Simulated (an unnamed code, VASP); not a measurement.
# Cross-check of MoSe2 between VASP and the unnamed code

Aim: how closely do two programs agree when they are given the same cell, functional and k mesh? The structure shown comes from an earlier run, which isn't shown and may have moved the atoms alone.

Program: the unnamed code. Level of theory: plane waves, with VASP 6.6.1 beside it; PBEsol. Results are calculated unless marked as measured.

## Step 1: The structure

It takes space group P6_3/mmc (No. 194, hexagonal). Conventional cell: a = 3.271 Å, b = 3.271 Å, c = 13.118 Å, α = 90.00°, β = 90.00°, γ = 120.00°. Nearest to Mo lie 6 Se at 2.52 Å. Nearest to Se lie 3 Mo at 2.52 Å. Farther neighbours and most contacts between anions are not listed.

## Step 2: unnamed code: elastic constants, PBEsol

The unnamed code runs on its default PAW (the set named soft_2) files.

Elastic constants are differences of stresses under small strains, so they test the stress and the mesh.

File input.yaml:

```yaml
crystal:
  lattice:
    - [3.270822187, 0.0, 0.0]
    - [-1.6354110935, 2.8326151052, 0.0]
    - [0.0, 0.0, 13.1177531033]
  atoms:
    - { symbol: Mo, position: [0.6666666667, 0.3333333333, 0.75] }
    - { symbol: Mo, position: [0.3333333333, 0.6666666667, 0.25] }
    - { symbol: Se, position: [0.3333333333, 0.6666666667, 0.8768370807] }
    - { symbol: Se, position: [0.6666666667, 0.3333333333, 0.3768370807] }
    - { symbol: Se, position: [0.3333333333, 0.6666666667, 0.6231629193] }
    - { symbol: Se, position: [0.6666666667, 0.3333333333, 0.1231629193] }
kpoints:
  mp_grid: { grid: [9, 9, 2] }
hamiltonian:
  xc: pbesol
scf:
  occupations: { method: gaussian, width: 0.02 }
output:
  forces: true
  stress: true
  eigenvalues: true
basis:
  ecutwfc: 290.0
elastic:
  mode: relaxed_ion
  stencil: two_point
```

Run with:

```bash
$ dft run input.yaml --threads 4 --pin off --max-ram 16384MiB --backend cpu --events-out ev --progress --plain --runs-dir out
```

Numbers of over 12 decimals in the logs are rounded to 6 here.

The program printed:

```text
Warning: basis.ecutwfc = 290 eV is below the records' recommended 420 eV, and the density's cutoff is lower with it unless basis.ecutrho_ratio is high enough to keep the records' density cutoff: compare with a run at a higher cutoff
Engine: dft, x86_64-unknown-linux-gnu
Pseudopotentials: kind: paw
Pseudopotential: Mo, paw, valence charge 14, recommended cutoff 420 eV (normal), Mo.paw
Pseudopotential: Se, paw, valence charge 16, recommended cutoff 420 eV (normal), Se.paw
Functional definition: PBEsol
  exchange = pbesol_x
  correlation = pbesol_c
Crystal: 6 atoms, lattice volume = 121.536 Å³
Basis set: ecut = 290 eV, 1375 PW (Γ), exchange–correlation on 40×40×150 points (8 copies of the dense FFT grid, shifted against one another)
Bands: 56, of which v1, the nominal top of the filled ones, is band 46 counted from 1 (45 counted from 0)
Symmetry: 24 space group operations
Space group: P63/mmc (ITA 194), of the structure as read, at distance tolerance 5.0e-5 Å
k-points: 24 of 162
Non-local potential: Mo, projectors of the file, l = 0: 3, l = 1: 2, l = 2: 2, l = 3: 1
Non-local potential: Se, projectors of the file, l = 0: 2, l = 1: 2, l = 2: 3, l = 3: 1
PAW form: soft (Blöchl's): semilocal exchange-correlation on the pseudo side does not see the compensation charge
PAW frozen core: Mo, regenerated for the run's functional, and the local potential with it (the file was generated under x = pbe(κ = 0.804, μ = 0.219515), c = pbe(β = 0.066725))
PAW frozen core: Se, regenerated for the run's functional, and the local potential with it (the file was generated under x = pbe(κ = 0.804, μ = 0.219515), c = pbe(β = 0.066725))
PAW one-centre angular grid: Mo, 590 points (default); XC on 64 Gauss nodes
PAW one-centre angular grid: Se, 590 points (default); XC on 64 Gauss nodes
Initial density: superposition of atomic densities (neutral atoms: chi_scale 0, normalization atom), corrected by the library's trained network
Initial wavefunctions: pseudopotential atomic-orbital guess
Functional: x = pbesol(κ = 0.804, μ = 0.123457), c = pbesol(β = 0.046)
SCF iter   1: F=—  HF=-31495.692067 eV  |F-HF|=—  |Δ(HF+E_count)|=         —  Δρ=6.75e-3  dr2=3.52e-2  ethr=1.77e-3  ⟨swp⟩=6.5  Hψ=4611  notcnv=0  defer=1
preconditioner: auto → Resta (q_TF=auto, 2.605 Å⁻¹)  ε∞=6.4  [insulator: Δε(μ)=0.985 eV  Ē_g=8.685 eV  σ=0.020 eV  W_gap=1.00  n_scr=40 (ndim 8)  ℏωp=20.2 eV  f_vac=0.055  D(μ)=0.00/eV (n_scr^D=0)  ε∞_Penn≈6.4]
SCF iter   2: F=—  HF=-31495.676659 eV  |F-HF|=—  |Δ(HF+E_count)|=   1.54e-2  Δρ=3.28e-3  dr2=5.06e-3  ethr=3.82e-5  ⟨swp⟩=2.0  Hψ=2806  notcnv=0  defer=50
SCF iter   3: F=—  HF=-31495.678066 eV  |F-HF|=—  |Δ(HF+E_count)|=   1.41e-3  Δρ=1.58e-3  dr2=1.27e-3  ethr=5.51e-6  ⟨swp⟩=3.0  Hψ=2447  notcnv=0  defer=50
SCF iter   4: F=—  HF=-31495.678561 eV  |F-HF|=—  |Δ(HF+E_count)|=   4.95e-4  Δρ=6.17e-4  dr2=3.93e-4  ethr=1.38e-6  ⟨swp⟩=2.0  Hψ=2390  notcnv=0  defer=50
SCF iter   5: F=—  HF=-31495.678615 eV  |F-HF|=—  |Δ(HF+E_count)|=   5.39e-5  Δρ=8.67e-5  dr2=1.35e-5  ethr=4.27e-7  ⟨swp⟩=2.0  Hψ=1563  notcnv=0  defer=50
SCF iter   6: F=—  HF=-31495.678624 eV  |F-HF|=—  |Δ(HF+E_count)|=   9.20e-6  Δρ=1.87e-5  dr2=6.76e-7  ethr=1.47e-8  ⟨swp⟩=2.0  Hψ=1627  notcnv=0  defer=50
SCF iter   7: F=—  HF=-31495.678626 eV  |F-HF|=—  |Δ(HF+E_count)|=   2.04e-6  Δρ=4.32e-6  dr2=3.38e-8  ethr=7.35e-10  ⟨swp⟩=2.0  Hψ=1726  notcnv=0  defer=50
SCF iter   8: F=—  HF=-31495.678626 eV  |F-HF|=—  |Δ(HF+E_count)|=   3.72e-8  Δρ=1.15e-6  dr2=3.13e-9  ethr=3.67e-11  ⟨swp⟩=2.0  Hψ=1720  notcnv=0  defer=50
SCF iter   9: F=—  HF=-31495.678626 eV  |F-HF|=—  |Δ(HF+E_count)|=   1.19e-9  Δρ=3.12e-7  dr2=1.51e-10  ethr=3.41e-12  ⟨swp⟩=2.1  Hψ=2156  notcnv=0  defer=50
SCF iter  10: F=—  HF=-31495.678626 eV  |F-HF|=—  |Δ(HF+E_count)|=  9.82e-11  Δρ=5.63e-8  dr2=4.64e-12  ethr=1.64e-13 (applied; sched 1.00e-12)  ⟨swp⟩=2.0  Hψ=1763  notcnv=0  defer=50
[...]
SCF 1 converged in 13 iterations: F = -31495.678626 eV  dr2 = 2.47e-15
  greatest PAW one-centre occupation: 1.000 electrons in one spin orbital (limit 2), on the Se atom at site 5 (counted from 0), in its partial waves of l = 2
Crystal: 6 atoms, lattice volume = 121.293 Å³
Symmetry: 8 space group operations
k-points: 50 of 162
Initial density: handed on by an earlier stage of this run
[...]
SCF 30 converged in 8 iterations: F = -31495.678048 eV  dr2 = 8.53e-14
relax step   3: F+E_penalty+E_count = -31495.67804839 eV  Δ(F+E_penalty+E_count) = -1.127e-8 eV  max|allowed force component| = 4.868e-5 eV/Å  Δτ_max = 0.0001 Å  (8 SCF iters, accepted)
[...]
SCF iter   1: F=—  HF=-31495.678043 eV  |F-HF|=—  |Δ(HF+E_count)|=         —  Δρ=5.66e-7  dr2=2.01e-10  ethr=1.00e-12  ⟨swp⟩=2.3  Hψ=9895  notcnv=0
SCF iter   2: F=—  HF=-31495.678048 eV  |F-HF|=—  |Δ(HF+E_count)|=   4.93e-6  Δρ=2.63e-7  dr2=1.23e-10  ethr=2.19e-13 (applied; sched 1.00e-12)  ⟨swp⟩=3.0  Hψ=6192  notcnv=0
SCF iter   3: F=—  HF=-31495.678048 eV  |F-HF|=—  |Δ(HF+E_count)|=    0.00e0  Δρ=1.78e-7  dr2=2.29e-11  ethr=1.34e-13 (applied; sched 1.00e-12)  ⟨swp⟩=1.0  Hψ=2800  notcnv=0
SCF iter   4: F=—  HF=-31495.678048 eV  |F-HF|=—  |Δ(HF+E_count)|=  1.46e-11  Δρ=1.29e-7  dr2=9.57e-12  ethr=2.49e-14 (applied; sched 1.00e-12)  ⟨swp⟩=1.0  Hψ=2801  notcnv=0
SCF iter   5: F=—  HF=-31495.678048 eV  |F-HF|=—  |Δ(HF+E_count)|=  1.46e-11  Δρ=5.61e-8  dr2=1.92e-12  ethr=1.04e-14 (applied; sched 1.00e-12)  ⟨swp⟩=1.2  Hψ=2828  notcnv=0
SCF iter   6: F=—  HF=-31495.678048 eV  |F-HF|=—  |Δ(HF+E_count)|=    0.00e0  Δρ=5.16e-8  dr2=1.61e-12  ethr=2.08e-15 (applied; sched 1.00e-12)  ⟨swp⟩=1.0  Hψ=2800  notcnv=0
SCF iter   7: F=—  HF=-31495.678048 eV  |F-HF|=—  |Δ(HF+E_count)|=  3.64e-12  Δρ=4.36e-8  dr2=1.16e-12  ethr=1.75e-15 (applied; sched 1.00e-12)  ⟨swp⟩=1.0  Hψ=2800  notcnv=0
SCF iter   8: F=—  HF=-31495.678048 eV  |F-HF|=—  |Δ(HF+E_count)|=  1.09e-11  Δρ=2.86e-8  dr2=5.22e-13  ethr=1.26e-15 (applied; sched 1.00e-12)  ⟨swp⟩=1.0  Hψ=2800  notcnv=0
SCF iter   9: F=—  HF=-31495.678048 eV  |F-HF|=—  |Δ(HF+E_count)|=  3.64e-12  Δρ=2.46e-8  dr2=3.78e-13  ethr=5.67e-16 (applied; sched 1.00e-12)  ⟨swp⟩=1.0  Hψ=2800  notcnv=0
SCF iter  10: F=-31495.678048 eV  HF=-31495.678048 eV  |F-HF|=1.09e-11  |Δ(HF+E_count)|=  1.09e-11  Δρ=5.00e-10  dr2=5.43e-16  ethr=1.00e-12  ⟨swp⟩=2.6  Hψ=8914  notcnv=0
SCF 31 converged in 10 iterations: F = -31495.678048 eV  dr2 = 5.43e-16
SCF converged after 13 iterations
Free energy (F): -31495.678626 eV
Harris-Foulkes:  -31495.678626 eV  (|F-HF|=1.46e-11)
Internal energy: -31495.678626 eV  (E = F + TS)
E sigma→0 (E₀):  -31495.678626 eV
Fermi energy:    12.641116 eV
--- Per-component energies (eV) ---
  E_band       = -1655.914000
  E_kinetic    = 1360.805483
  E_local      = -12069.480415  (includes V_loc(G=0)·N_el)
  E_nonlocal   = -2071.360984
  E_hartree    = 5708.039489
  E_xc         = -780.801062
  E_vxc        = -852.801080  (∫ρ·V_xc dr)
  E_paw        = -13768.140185  (= ΣΔE_a)
  E_vpaw       = 560.843492  (= ΣTr[D̂ρ^β])
  E_aug_tail   = 0.000525  (compensation charges beyond the density's cutoff)
  E_ewald      = -9879.193876
  E_core_change = 4.452400  (= ΣΔE_core)
  E_smearing   = -0.000000  (= −TS)
  E_closure    = 0.000000  (closes the sum)
  Σ components = -31495.678626   (vs F -31495.678626, Δ=0.00e0)
--- Forces (eV/Å), atoms counted from 1 ---
  atom   1  Mo    -0.00000000    -0.00000000     0.00000000
  atom   2  Mo     0.00000000     0.00000000     0.00000000
  atom   3  Se     0.00000000     0.00000000     0.00004689
  atom   4  Se     0.00000000    -0.00000000     0.00004689
  atom   5  Se    -0.00000000     0.00000000    -0.00004689
  atom   6  Se    -0.00000000    -0.00000000    -0.00004689
  max |Σ_I F_I| component: 7.52e-18 eV/Å
--- Stress (GPa, compression-positive) ---
       -0.006449       0.000000       0.000000
        0.000000      -0.006449       0.000000
        0.000000       0.000000       0.021487
  P = ⅓ Tr σ = 0.0029 GPa (0.029 kbar)
--- Band table (eV; the first three rows and the last of 24) ---
  k-point 0: bands = [... 42 lower, 10.7326, 11.0595, 11.2548, 12.1471, 14.7758, 14.7758, 14.8323, 14.8323, ... 6 higher]
  k-point 1: bands = [... 42 lower, 10.7135, 10.7135, 11.9445, 11.9445, 14.7935, 14.7935, 14.7935, 14.7935, ... 6 higher]
  k-point 2: bands = [... 42 lower, 10.6997, 11.0967, 11.5230, 11.8897, 14.3285, 14.3792, 14.4765, 14.5837, ... 6 higher]
  k-point 23: bands = [... 42 lower, 9.6367, 9.6367, 11.8106, 11.8106, 13.4099, 13.4099, 14.3476, 14.3476, ... 6 higher]
--- Elastic constants: 3 strain directions × 2 members + reference (group order 24) ---
  dense FFT box of the reference and of every strained cell: 20×20×75
  strains applied: 11, 33, 23; error gains: componentwise 1.00 (the most a stress slope's error grows in a printed constant), spectral 1.41 (1 for all six strains in a standard setting)
  C = ∂σ_k/∂η_j (tension-positive GPa; Voigt order 11 22 33 23 13 12):
       183.220     41.075      7.639      0.000      0.000      0.000
        41.075    183.220      7.639      0.000      0.000      0.000
         6.878      6.878     31.425      0.000      0.000      0.000
         0.000      0.000      0.000     13.347      0.000      0.000
         0.000      0.000      0.000      0.000     13.347      0.000
         0.000      0.000      0.000      0.000      0.000     71.073
  reference stress σ⁰ (GPa):      0.006      0.006     -0.021     -0.000     -0.000     -0.000
  C* (energy form; C + prestress term) asymmetry max|C*_kj − C*_jk| = 7.891e-1 GPa — a small one proves nothing (zero by symmetry where the batch's group is 432, −43m or m−3m); a large one is finite-difference/SCF noise where every solve meets its electron count
  moduli (Voigt/Reuss/Hill, GPa): K = 56.56/26.90/41.73   G = 42.37/22.04/32.21   E = 76.85   ν = 0.193
  mechanically stable: yes (min eigenvalue of sym C = 13.35 GPa)
  strain η (Voigt 11):  stress-route row diagonal C_11 = 183.22 GPa, energy-path curvature d²(F+E_count+ΔE)/dδ²/Ω₀ = 190.60 GPa
         δ    σ_11 (GPa)             F (eV)   n_scf  n_hpsi   n_pw
    -2.000e-3      -0.3673      -31495.6778956       5   29412   1394   relax 4 steps, max|allowed force component| 1.44e-5 eV/Å
     2.000e-3       0.3656      -31495.6763672       5   28223   1396   relax 3 steps, max|allowed force component| 4.05e-5 eV/Å
  strain η (Voigt 33):  stress-route row diagonal C_33 = 31.43 GPa, energy-path curvature d²(F+E_count+ΔE)/dδ²/Ω₀ = 46.84 GPa
         δ    σ_33 (GPa)             F (eV)   n_scf  n_hpsi   n_pw
    -2.000e-3      -0.0898      -31495.6773598       5   14110   1396   relax 4 steps, max|allowed force component| 9.49e-7 eV/Å
     2.000e-3       0.0359      -31495.6772746       5   14168   1396   relax 3 steps, max|allowed force component| 1.46e-6 eV/Å
  strain η (Voigt 23):  stress-route row diagonal C_44 = 13.35 GPa, energy-path curvature d²(F+E_count+ΔE)/dδ²/Ω₀ = 26.07 GPa
         δ    σ_23 (GPa)             F (eV)   n_scf  n_hpsi   n_pw
    -2.000e-3      -0.0267      -31495.6780484      10   45383   1396   relax 7 steps, max|allowed force component| 1.88e-5 eV/Å
     2.000e-3       0.0267      -31495.6780484      10   45346   1396   relax 3 steps, max|allowed force component| 4.87e-5 eV/Å
```

Elapsed: 39 s, on 4 threads of Intel Xeon 6975P-C (Granite Rapids), shared host; peak memory 0.57 GiB.

(Continued in part 2 of 2.)

[Lines on the potential files, build, host, timing and source positions are cut from VASP's logs without a mark.]

[Logs are printed without paths, hosts, clocks, repeated set-up lines and the standing remarks that a program may print on its own settings, such as how far it seeks lower states.]

[Hosts, paths, dates, database ids (printed as entryN), source tags and the programs' standing remarks are cut or masked in the printed files.]

[VASP runs that did not converge can be left out without a line of their own.]
